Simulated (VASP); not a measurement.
A run of VASP 6.6.1 is set up as follows.

The input POSCAR:

```
TiPd
1.0
    3.1525580998      0.0000000000      0.0000000000
    0.0000000000      3.1525580998      0.0000000000
    0.0000000000      0.0000000000      3.1525580998
Ti Pd
1 1
Direct
    0.5000000000      0.5000000000      0.5000000000
    0.0000000000      0.0000000000      0.0000000000
```

Contents of INCAR.step1:

```
SYSTEM = TiPd
ALGO = Normal ; EDIFF = 1E-4
ENCUT = 520 ; GGA = PE
ISMEAR = 0 ; LASPH = .TRUE.
LCHARG = .FALSE. ; LREAL = .FALSE.
LWAVE = .TRUE. ; NBANDS = 18
NELM = 80 ; PREC = Accurate
SIGMA = 0.1
```

The input INCAR.step2:

```
SYSTEM = TiPd
ALGO = Normal ; EDIFF = 1E-7
ENCUT = 520 ; ISIF = 2
ISMEAR = 0 ; ISTART = 1
LASPH = .TRUE. ; LCHARG = .FALSE.
LMIXTAU = .TRUE. ; LREAL = .FALSE.
LWAVE = .FALSE. ; METAGGA = R2SCAN
NBANDS = 18 ; NELM = 80
PREC = Accurate ; SIGMA = 0.1
```

KPOINTS

```
k-points
0
G
  6 6 6
  0 0 0
```

Potentials or basis: VASP PAW PBE potentials, release 64 (Ti_sv, Pd).

The run is started by

```bash
$ cat potpaw_PBE.64/Ti_sv/POTCAR potpaw_PBE.64/Pd/POTCAR > POTCAR
$ cp INCAR.step1 INCAR
$ mpirun -np 1 vasp_std > vasp.out
$ cp INCAR.step2 INCAR
$ mpirun -np 1 vasp_std > vasp.out
```

(1) What does it give for the pressure?

(2) Estimate the band gap on the k mesh.

## Answers

(1) 0.6 GPa.

(2) zero (bands 11 and 12 overlap by 2.38 eV).

Caveat: the PAW data sets were made with another functional, which shifts forces and pressure a little.

Time and hardware: the r2SCAN single point behind this (2 atoms in its input) took 51 s of wall time on one MPI rank of Intel Xeon 8259CL. The host was shared with other jobs, which can slow a run.
